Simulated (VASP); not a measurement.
# Ta2O5 (C2) in VASP: single point with PBEsol

Aim: the single point of Ta2O5 with PBEsol.

All numbers are computed with VASP 6.6.1; they aren't measurements. Logs are shortened: lines on timing, memory, paths and dates and some standing lists are left out, and cuts for length are marked.

### 1 The cell of the first run

Symmetry: C2, No. 5, monoclinic system. The conventional cell has a = 8.837 Å, b = 6.654 Å, c = 6.110 Å, α = 90.00°, β = 133.12°, γ = 90.00°. Ta (site symmetry 1) has 5 O at 1.87 to 2.08 Å within 2.5 Å. Within 2.6 Å of O (site symmetry 2) lie 2 Ta at 1.93 Å. Within 2.5 Å of O (site symmetry 1) lie 2 Ta at 1.90 to 1.94 Å. O (site symmetry 1) has 2 Ta at 1.87 to 2.08 Å and 1 O at 2.52 Å within 2.6 Å.

### 2 Single point, PBEsol

Input file INCAR:

```
  ALGO = Normal
  EDIFF = 1E-6
  ENCUT = 520
  GGA = PS
  ISIF = 2
  ISMEAR = 0
  LASPH = True
  LCHARG = False
  LREAL = False
  LWAVE = False
  NBANDS = 35
  NELM = 100
  PREC = Accurate
  SIGMA = 0.1
```

Input file KPOINTS:

```
k-points
0
Gamma
  4 4 4
```

Input file POSCAR:

```
Ta2O5
1.0
    4.4186220000     -3.3267620000      0.0000000000
    4.4186220000      3.3267620000      0.0000000000
   -4.1758940000      0.0000000000      4.4597330000
Ta O
2 5
Direct
    0.2319330000      0.2052660000      0.1190880000
    0.7947340000      0.7680670000      0.8809120000
    0.5431400000      0.4568600000      0.5000000000
    0.4972170000      0.9831630000      0.9688890000
    0.9179230000      0.8927860000      0.7263110000
    0.1072140000      0.0820770000      0.2736890000
    0.0168370000      0.5027830000      0.0311110000
```

Potentials or basis: VASP PAW PBE potentials, release 64 (Ta_pv, O).

Started as:

```sh
$ cat potpaw_PBE.64/Ta_pv/POTCAR potpaw_PBE.64/O/POTCAR > POTCAR
$ mpirun -np 1 vasp_std > vasp.out
```

OUTCAR:

```text
EDIFF = 1E-6
   ENCUT = 520
   GGA = PS
   ISIF = 2
   ISMEAR = 0
   LASPH = True
   LREAL = False
   NELM = 100
   PREC = Accurate

 ion  position               nearest neighbor table
   1  0.232  0.205  0.119-   6 1.87   7 1.90   3 1.93   4 1.94   5 2.08   2 3.06
   2  0.795  0.768  0.881-   5 1.87   4 1.90   3 1.93   7 1.94   6 2.08   1 3.06
   3  0.543  0.457  0.500-   1 1.93   2 1.93
   4  0.497  0.983  0.969-   2 1.90   1 1.94
   5  0.918  0.893  0.726-   2 1.87   1 2.08
   6  0.107  0.082  0.274-   1 1.87   2 2.08
   7  0.017  0.503  0.031-   1 1.90   2 1.94

  LATTYP: Found a base centered monoclinic cell.
 ALAT       =     8.8372440000
 B/A-ratio  =     0.7528958123
 C/A-ratio  =     0.6913476572
 COS(beta)  =    -0.6834962315

  Lattice vectors:

 A1 = (   4.4186220000,  -3.3267620000,   0.0000000000)
 A2 = (   4.4186220000,   3.3267620000,   0.0000000000)
 A3 = (  -4.1758940000,   0.0000000000,   4.4597330000)

Analysis of symmetry for initial positions (statically):
=====================================================================
 Subroutine PRICEL returns:
 Original cell was already a primitive cell.

 Routine SETGRP: Setting up the symmetry group for a
 base centered monoclinic supercell.

 Subroutine GETGRP returns: Found  2 space group operations
 (whereof  2 operations were pure point group operations)
 out of a pool of  4 trial point group operations.

The static configuration has the point symmetry C_2 .

Analysis of symmetry for dynamics (positions and initial velocities):
=====================================================================
 Subroutine PRICEL returns:
 Original cell was already a primitive cell.

 Routine SETGRP: Setting up the symmetry group for a
 base centered monoclinic supercell.

 Subroutine GETGRP returns: Found  2 space group operations
 (whereof  2 operations were pure point group operations)
 out of a pool of  4 trial point group operations.

The dynamic configuration has the point symmetry C_2 .

 Subroutine INISYM returns: Found  2 space group operations
 (whereof  2 operations are pure point group operations),
 and found     1 'primitive' translations

----------------------------------------------------------------------------------------

[... 101 lines left out ...]
   EDIFF  = 0.1E-05   stopping-criterion for ELM
   LREAL  =      F    real-space projection
   EDIFFG = 0.1E-04   stopping-criterion for IOM
   NSW    =      0    number of steps for IOM
   IBRION =     -1    ionic relax: 0-MD 1-quasi-New 2-CG
   NFREE  =      0    steps in history (QN), initial steepest desc. (CG)
   ISIF   =      2    stress and relaxation
   ISYM   =      2    0-nonsym 1-usesym 2-fastsym
   POTIM  = 0.5000    time-step for ionic-motion
   TEBEG  =    0.0;   TEEND  =   0.0 temperature during run
   PSTRESS=    0.0 pullay stress
   NELECT =      52.0000    total number of electrons
   NUPDOWN=      -1.0000    fix difference up-down
   EMIN   =  10.00;   EMAX   =-10.00  energy-range for DOS
   EFERMI =   0.00;   METHOD = LEGACY
   ISMEAR =     0;   SIGMA  =   0.10  broadening in eV -4-tet -1-fermi 0-gaus
   EFERMI_NEDOS =   21; number of points for ismear=-14 and -15
   IALGO  =     38    algorithm
   IMIX   =      4    mixing-type and parameters
     AMIX     =   0.40;   BMIX     =  1.00
     AMIX_MAG =   1.60;   BMIX_MAG =  1.00
  volume/ion in A,a.u.               =      18.73       126.40
  Fermi-wavevector in a.u.,A,eV,Ry     =   1.202800  2.272963 19.683932  1.446728
  Thomas-Fermi vector in A             =   2.338571
   LORBIT       =      0    0 simple, 1 ext, 2 COOP (PROOUT), +10 PAW based schemes
   GGA     = PS    functional components
   LHFCALC =     F    Hartree Fock is set to
   AEXX    =    0.0000 exact exchange contribution
   IVDW    =     0    specifies the selected vdW correction
   LEPSILON=     F    determine dielectric tensor
   LRPA    =     F    only Hartree local field effects (RPA)
 non-spin polarized calculation
 Gauss-broadening in eV      SIGMA  =   0.10
  energy-cutoff  :      520.00
  volume of cell :      131.11
 maximum number of plane-waves:      3547
 NGX is ok and might be reduce to    42
   NGX = 21   NGY = 21   NGZ = 23

 number of electron      52.0000001 magnetization

 Free energy of the ion-electron system (eV)
  ---------------------------------------------------
  ext. energy  EPLUGINS =         0.00000000
  ---------------------------------------------------
  free energy    TOTEN  =       -70.14698749 eV

  energy without entropy =      -70.14698749  energy(sigma->0) =      -70.14698749

 E-fermi :  -1.1916     XC(G=0):  -8.3373

 val. band max:       -1.6607814335   @ k =   0.0000   0.0000   0.0000
 cond. band min:       1.5796706691   @ k =   0.5000   0.5000   0.5000
 fundamental gap:      3.2404521026
 Fermi energy:        -1.1915714107

 k-point     1 :       0.0000    0.0000    0.0000
  band No.  band energies     occupation
      1     -35.5884      2.00000
      2     -35.4910      2.00000
      3     -35.3996      2.00000
      4     -35.3956      2.00000
      5     -35.3432      2.00000
      6     -35.1791      2.00000
[... 901 lines left out ...]
     34       6.0614      0.00000
     35       6.4357      0.00000

------------------------ aborting loop because EDIFF is reached ----------------------------------------

  FORCE on cell =-STRESS in cart. coord.  units (eV):
  Direction    XX          YY          ZZ          XY          YZ          ZX
  --------------------------------------------------------------------------------------
  -------------------------------------------------------------------------------------
  Total       -3.3648135     -2.6442112     -2.9379541      0.0000000      0.0000000     -0.5944346
  in kB      -41.1172582    -32.3116616    -35.9011327      0.0000000      0.0000000     -7.2638560
  external PRESSURE =     -36.4433508 kB  Pullay stress =       0.0000000 kB

 VOLUME and BASIS-vectors are now :
 -----------------------------------------------------------------------------
  energy-cutoff  :      520.00
  volume of cell :      131.11
      direct lattice vectors                 reciprocal lattice vectors
     4.418622000 -3.326762000  0.000000000     0.113157450 -0.150296294  0.105955562
     4.418622000  3.326762000  0.000000000     0.113157450  0.150296294  0.105955562
    -4.175894000  0.000000000  4.459733000     0.000000000  0.000000000  0.224228670

 POSITION                                       TOTAL-FORCE (eV/Angst)
 -----------------------------------------------------------------------------------
      1.43452     -0.08871      0.53110        -0.107999     -0.008382     -0.002565
      3.22683     -0.08871      3.92863         0.107999     -0.008382      0.002565
      2.33067     -0.28703      2.22987         0.000000      0.179113      0.000000
      2.49526      1.61663      4.32099        -0.028962     -0.066759      0.117283
      4.96784     -0.08362      3.23915        -0.159597     -0.014415      0.369198
     -0.30649     -0.08362      1.22058         0.159597     -0.014415     -0.369198
      2.16609      1.61663      0.13875         0.028962     -0.066759     -0.117283
 -----------------------------------------------------------------------------------
    total drift:                                0.000000     -0.000088     -0.000000

  FREE ENERGIE OF THE ION-ELECTRON SYSTEM (eV)
  ---------------------------------------------------
  free  energy   TOTEN  =       -70.1469874872 eV

  energy  without entropy=      -70.1469874872  energy(sigma->0) =      -70.14698749
```

OSZICAR:

```text
N       E                     dE             d eps       ncg     rms          rms(c)
DAV:   1     0.452084372286E+03    0.45208E+03   -0.28353E+04  1688   0.140E+03
DAV:   2    -0.526070394858E+02   -0.50469E+03   -0.49055E+03  2137   0.387E+02
DAV:   3    -0.833428618369E+02   -0.30736E+02   -0.30588E+02  1957   0.991E+01
DAV:   4    -0.837795831777E+02   -0.43672E+00   -0.43571E+00  2125   0.130E+01
DAV:   5    -0.837865385137E+02   -0.69553E-02   -0.69522E-02  2022   0.160E+00    0.498E+01
DAV:   6    -0.707521176017E+02    0.13034E+02   -0.65829E+01  1944   0.496E+01    0.184E+01
DAV:   7    -0.702849199215E+02    0.46720E+00   -0.50569E+00  1961   0.133E+01    0.136E+01
DAV:   8    -0.701621586864E+02    0.12276E+00   -0.64872E-01  2092   0.663E+00    0.318E+00
DAV:   9    -0.701444952549E+02    0.17663E-01   -0.51588E-02  1977   0.180E+00    0.459E-01
DAV:  10    -0.701455896968E+02   -0.10944E-02   -0.82807E-03  2036   0.577E-01    0.174E-01
DAV:  11    -0.701465561082E+02   -0.96641E-03   -0.12164E-03  1981   0.209E-01    0.449E-02
DAV:  12    -0.701469001165E+02   -0.34401E-03   -0.23060E-04  2014   0.990E-02    0.189E-02
DAV:  13    -0.701469744594E+02   -0.74343E-04   -0.56864E-05  2044   0.484E-02    0.966E-03
DAV:  14    -0.701469846534E+02   -0.10194E-04   -0.13321E-05  2029   0.216E-02    0.524E-03
DAV:  15    -0.701469871797E+02   -0.25263E-05   -0.31184E-06  1747   0.128E-02    0.249E-03
DAV:  16    -0.701469874872E+02   -0.30751E-06   -0.68662E-07  1282   0.639E-03
   1 F= -.70146987E+02 E0= -.70146987E+02  d E =-.392682E-12
```

Wall time 2.3 min (1 thread of Intel Xeon Platinum 8488C (Sapphire Rapids), shared host); peak memory 0.33 GiB.

What came out:

```
Free energy            : -70.1470 eV
Pressure               : -3.6 GPa
Largest force          : 0.402 eV/Å
Band gap on the k mesh : 3.24 eV (least direct gap 3.38 eV)
```

Forces in eV/Å, atoms in the order of the input:
```
Ta  -0.108 -0.008 -0.003
Ta   0.108 -0.008  0.003
O    0.000  0.179  0.000
O   -0.029 -0.067  0.117
O   -0.160 -0.014  0.369
O    0.160 -0.014 -0.369
O    0.029 -0.067 -0.117
```

Stress tensor (GPa, compression positive):
```
-4.11  0.00 -0.73
 0.00 -3.23  0.00
-0.73  0.00 -3.59
```

Levels at points of the mesh, in eV from the valence-band top:
| k point | band 22 | band 23 | band 24 | band 25 | band 26 | band 27 | band 28 | band 29 | band 30 | band 31 |
| --- | --- | --- | --- | --- | --- | --- | --- | --- | --- | --- |
| (0.00, 0.00, 0.00) | -0.80 | -0.75 | -0.63 | -0.03 | 0.00 | 3.56 | 3.59 | 4.96 | 5.14 | 5.37 |
| (0.50, 0.00, 0.00) | -1.17 | -1.01 | -0.59 | -0.50 | -0.22 | 3.75 | 4.84 | 5.09 | 5.56 | 6.29 |
| (0.50, 0.50, 0.00) | -1.79 | -1.29 | -1.07 | -0.16 | -0.03 | 4.58 | 4.86 | 5.20 | 5.39 | 5.62 |
| (0.00, 0.00, 0.50) | -1.08 | -0.86 | -0.82 | -0.58 | -0.42 | 4.01 | 4.57 | 4.83 | 5.24 | 5.77 |
| (0.50, 0.00, 0.50) | -1.61 | -0.91 | -0.51 | -0.28 | -0.04 | 3.91 | 4.99 | 5.21 | 6.06 | 6.26 |
| (0.50, 0.50, 0.50) | -1.37 | -0.87 | -0.40 | -0.19 | -0.14 | 3.24 | 4.00 | 5.16 | 5.22 | 5.83 |

Caveat: the cell stands under tension; the PAW data sets were made with another functional, which shifts forces and pressure a little; spin-orbit coupling is left out, which moves the levels of the heavy elements.
